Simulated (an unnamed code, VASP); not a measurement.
# Cross-check of HfS3 between VASP and the unnamed code, part 3 of 3

Wanted: the spread between two codes on one cell, functional and k mesh.

VASP 6.6.1 and the unnamed code.

So far. Step 6 (VASP: band structure, r2SCAN): The run ends at a pressure of 1.60 GPa, with forces up to 0.30 eV/Å. Step 10 (VASP: band structure, r2SCAN, spin-orbit coupling): The run ends at a pressure of 1.58 GPa, with forces up to 0.30 eV/Å.

## (11) the unnamed code: band structure, r2SCAN, spin-orbit coupling

Level of this step: the unnamed code beside VASP: Kohn-Sham DFT, plane waves, r2SCAN, spin-orbit coupling (unnamed code).

The same cell, functional, mesh and smearing now go to the unnamed code, which takes its cutoff from its data sets.

input.yaml reads:

```yaml
crystal:
  lattice:
    - [5.1340115123, 0.0, 0.0]
    - [0.0, 3.59888445, 0.0]
    - [-1.205881944, 0.0, 9.0894540011]
  atoms:
    - { symbol: Hf, position: [0.7150253671, 0.25, 0.3522013354] }
    - { symbol: Hf, position: [0.2849746329, 0.75, 0.6477986646] }
    - { symbol: S, position: [0.4741911717, 0.75, 0.1847290075] }
    - { symbol: S, position: [0.5258088283, 0.25, 0.8152709925] }
    - { symbol: S, position: [0.7624604612, 0.75, 0.5531895672] }
    - { symbol: S, position: [0.2375395388, 0.25, 0.4468104328] }
    - { symbol: S, position: [0.1215191393, 0.25, 0.8141795028] }
    - { symbol: S, position: [0.8784808607, 0.75, 0.1858204972] }
hamiltonian:
  xc: r2scan
  pseudopotentials: { kind: paw_fr }
magnetization:
  noncollinear: true
  spin_orbit: true
kpoints:
  mp_grid: { grid: [4, 6, 2] }
  band_path:
    path:
      - [0.0, 0.0, 0.0]
      - [0.0, 0.0, 0.21429]
      - [0.0, 0.0, 0.42857]
      - [0.0, 0.0, 0.5]
      - [-0.06733, 0.0, 0.51582]
      - [-0.26933, 0.0, 0.56326]
      - [-0.47133, 0.0, 0.61071]
      - [-0.47952, 0.0, 0.57908]
      - [-0.49181, 0.0, 0.53163]
      - [-0.5, 0.0, 0.5]
      - [-0.5, 0.21429, 0.5]
      - [-0.5, 0.42857, 0.5]
      - [-0.5041, 0.5, 0.48418]
      - [-0.51638, 0.5, 0.43674]
      - [-0.52867, 0.5, 0.38929]
      - [-0.52048, 0.5, 0.27807]
      - [-0.50819, 0.5, 0.11123]
      - [-0.5, 0.5, 0.0]
      - [-0.5, 0.28571, 0.0]
      - [-0.5, 0.07143, 0.0]
      - [-0.5041, 0.0, 0.05561]
      - [-0.51638, 0.0, 0.22245]
      - [-0.52867, 0.0, 0.38929]
      - [-0.33667, 0.5, 0.57908]
      - [-0.13467, 0.5, 0.53163]
      - [0.0, 0.5, 0.5]
      - [0.0, 0.5, 0.28571]
      - [0.0, 0.5, 0.07143]
      - [0.0, 0.07143, 0.5]
      - [0.0, 0.28571, 0.5]
      - [0.0, 0.5, 0.5]
    npoints: 1
scf:
  occupations: { method: gaussian, width: 0.03 }
  n_extra_bands: 20
output:
  forces: true
  stress: true
  eigenvalues: true
```

On the command line:

```
> dft run input.yaml --threads 4 --pin off --max-ram 9216MiB --backend cpu --events-out ev --progress --plain --runs-dir out
```

Numbers of over 12 decimals in the logs are rounded to 6 here.

Log:

```text
[...]
non-collinear run that drives no moment, with spin-orbit: no starting moment large enough to seed its density (crystal.atoms[].spin), no starting occupations that ask for one, no magnetisation constraint and no magnetic field, so the semilocal B_xc is pinned to zero
Crystal: 8 atoms, lattice volume = 167.943 Å³
[...]
k-point 1: bands = [... 84 lower, 8.2451, 8.2451, 8.4837, 8.4837, 9.9927, 9.9927, 10.8617, 10.8617, ... 16 higher]
  k-point 2: bands = [... 84 lower, 8.0418, 8.0418, 8.1344, 8.1344, 10.9536, 10.9536, 11.4538, 11.4538, ... 16 higher]
  k-point 23: bands = [... 84 lower, 7.4206, 7.4206, 7.4206, 7.4206, 10.6060, 10.6060, 10.6060, 10.6060, ... 16 higher]
[key lines of the parts left out:]
SCF converged after 10 iterations
Magnetization: |M| = 0.0000 μB,  M = (+0.0000, +0.0000, +0.0000) μB
Free energy (F): -36859.079280 eV
Fermi energy:    9.252817 eV
P = ⅓ Tr σ = 2.3439 GPa (23.439 kbar)
```

The job ended after 2.4 min (4 threads of Arm Neoverse V1, shared host; peak memory 2.4 GiB).

## (12) Differences

What differs besides the data sets and the points named for the pairs above, as far as they apply: spin-orbit coupling enters by fully relativistic files in the unnamed code and inside the spheres in VASP; the data sets hold 88 valence electrons in the unnamed code (fully relativistic PAW (standard-fr) files) and 56 in VASP. Total energies have different zeros and are not compared.

Compared:

```csv
quantity,unnamed code,VASP,difference
pressure (GPa),2.34,1.58,+0.76
gap over the path points (eV),1.480,1.480,0.000
```

Forces (eV/Å; atoms numbered as in POSCAR):

| atom | unnamed code x, y, z | VASP x, y, z |
| --- | --- | --- |
| Hf1 | 0.000, 0.000, 0.015 | 0.000, 0.000, 0.003 |
| Hf2 | 0.000, 0.000, -0.015 | 0.000, 0.000, -0.003 |
| S3 | -0.097, 0.000, -0.320 | 0.060, 0.000, -0.271 |
| S4 | 0.097, 0.000, 0.320 | -0.060, 0.000, 0.271 |
| S5 | 0.000, 0.000, 0.062 | 0.000, 0.000, 0.024 |
| S6 | 0.000, 0.000, -0.062 | 0.000, 0.000, -0.024 |
| S7 | -0.103, 0.000, 0.340 | 0.054, 0.000, 0.293 |
| S8 | 0.103, 0.000, -0.340 | -0.054, 0.000, -0.293 |

Levels at points of the path, from each program's valence-band top (eV; 8 filled, then empty):

```
k (reciprocal lattice)                                                                        unnamed                                                                           VASP
     0.000 0.000 0.000    -0.41 -0.41 -0.40 -0.40 -0.23 -0.23 0.00 0.00 1.57 1.57 2.25 2.25 4.04 4.04    -0.41 -0.41 -0.40 -0.40 -0.22 -0.22 0.00 0.00 1.57 1.57 2.25 2.25 4.03 4.03
     0.000 0.000 0.214  -0.40 -0.40 -0.36 -0.36 -0.24 -0.24 -0.01 -0.01 1.53 1.53 2.29 2.29 4.03 4.03  -0.40 -0.40 -0.36 -0.36 -0.24 -0.24 -0.01 -0.01 1.53 1.53 2.29 2.29 4.02 4.02
     0.000 0.000 0.429  -0.41 -0.41 -0.33 -0.33 -0.27 -0.27 -0.03 -0.03 1.48 1.48 2.35 2.35 4.01 4.01  -0.41 -0.41 -0.33 -0.33 -0.26 -0.26 -0.03 -0.03 1.48 1.48 2.34 2.34 4.00 4.00
     0.000 0.000 0.500  -0.41 -0.41 -0.33 -0.33 -0.27 -0.27 -0.03 -0.03 1.48 1.48 2.35 2.35 4.01 4.01  -0.41 -0.41 -0.33 -0.33 -0.26 -0.26 -0.03 -0.03 1.48 1.48 2.35 2.35 4.00 4.00
    -0.067 0.000 0.516  -0.41 -0.41 -0.37 -0.37 -0.21 -0.21 -0.09 -0.09 1.51 1.51 2.35 2.35 3.89 3.89  -0.41 -0.41 -0.37 -0.37 -0.21 -0.21 -0.09 -0.09 1.51 1.51 2.35 2.35 3.88 3.88
    -0.269 0.000 0.563  -0.68 -0.68 -0.41 -0.41 -0.33 -0.33 -0.11 -0.11 1.82 1.82 2.34 2.34 2.88 2.88  -0.67 -0.67 -0.41 -0.41 -0.33 -0.33 -0.11 -0.11 1.82 1.82 2.34 2.34 2.89 2.89
    -0.471 0.000 0.611  -0.92 -0.92 -0.48 -0.48 -0.29 -0.29 -0.27 -0.27 1.80 1.80 1.96 1.96 2.26 2.26  -0.92 -0.92 -0.48 -0.48 -0.29 -0.29 -0.27 -0.27 1.82 1.82 1.97 1.97 2.26 2.26
    -0.480 0.000 0.579  -0.93 -0.93 -0.51 -0.51 -0.30 -0.30 -0.27 -0.27 1.79 1.79 1.96 1.96 2.25 2.25  -0.93 -0.93 -0.51 -0.51 -0.30 -0.30 -0.27 -0.27 1.81 1.81 1.97 1.97 2.26 2.26
    -0.492 0.000 0.532  -0.94 -0.94 -0.54 -0.54 -0.30 -0.30 -0.27 -0.27 1.78 1.78 1.96 1.96 2.25 2.25  -0.94 -0.94 -0.53 -0.53 -0.30 -0.30 -0.27 -0.27 1.80 1.80 1.97 1.97 2.25 2.25
    -0.500 0.000 0.500  -0.94 -0.94 -0.54 -0.54 -0.30 -0.30 -0.27 -0.27 1.78 1.78 1.96 1.96 2.25 2.25  -0.94 -0.94 -0.54 -0.54 -0.30 -0.30 -0.27 -0.27 1.80 1.80 1.97 1.97 2.25 2.25
```

The forces differ by 68 meV/Å r.m.s., which is 57.7 % of the r.m.s. force of 0.12 eV/Å (both taken over all components). Among the levels compared (up to four filled and three empty ones at each point), filled levels agree within 16 meV and empty ones within 25 meV.

## (13) Further runs

The difference is large enough to ask for its cause, so further runs change the set-up of one program at a time, as the table lists.

```
                                        run  r.m.s. force difference (meV/Å)
                                   as above                               68
         cores kept as stored, as VASP does                               64
   unnamed's larger PAW set (cutoff 620 eV)                               68
norm-conserving potentials (cutoff 1260 eV)                               60
```

Wall times of the further runs, in the table's order: the unnamed code 2.4 min, the unnamed code 4.2 min and the unnamed code 9.7 min, on 4 threads of Arm Neoverse V1, shared host.

## (14) Summary of results

- r.m.s. force difference (band structure, PBE): 69 meV/Å
- difference in pressure (band structure, PBE): 0.72 GPa
- r.m.s. force difference (band structure, r2SCAN): 69 meV/Å
- difference in pressure (band structure, r2SCAN): 0.86 GPa
- r.m.s. force difference (band structure, r2SCAN, spin-orbit coupling): 68 meV/Å
- difference in pressure (band structure, r2SCAN, spin-orbit coupling): 0.76 GPa

**Reading.** The r.m.s. force difference is 69 meV/Å (band structure, r2SCAN), beyond the 12 meV/Å picked in this series as the mark of a large difference. For band structure, PBE: no further run halves the r.m.s. force difference; only the unnamed code's side was varied, and the unnamed code's runs with other potentials lie closer to each other than to VASP, which for this quantity points to VASP's side; this was not tested here. For band structure, r2SCAN: no further run halves the r.m.s. force difference; only the unnamed code's side was varied, and the unnamed code's runs with other potentials lie closer to each other than to VASP, which for this quantity points to VASP's side; this was not tested here. For band structure, r2SCAN, spin-orbit coupling: no further run halves the r.m.s. force difference; only the unnamed code's side was varied, and the unnamed code's runs with other potentials lie closer to each other than to VASP, which for this quantity points to VASP's side; this was not tested here. 2 further runs on this material are not shown. How closely two codes agree says nothing of how well the functional describes the real material.

[Lines on the potential files, build, host, timing and source positions are cut from VASP's logs without a mark.]

[Logs are printed without paths, hosts, clocks, repeated set-up lines and the standing remarks that a program may print on its own settings, such as how far it seeks lower states.]

[Hosts, paths, dates, database ids (printed as entryN), source tags and the programs' standing remarks are cut or masked in the printed files.]
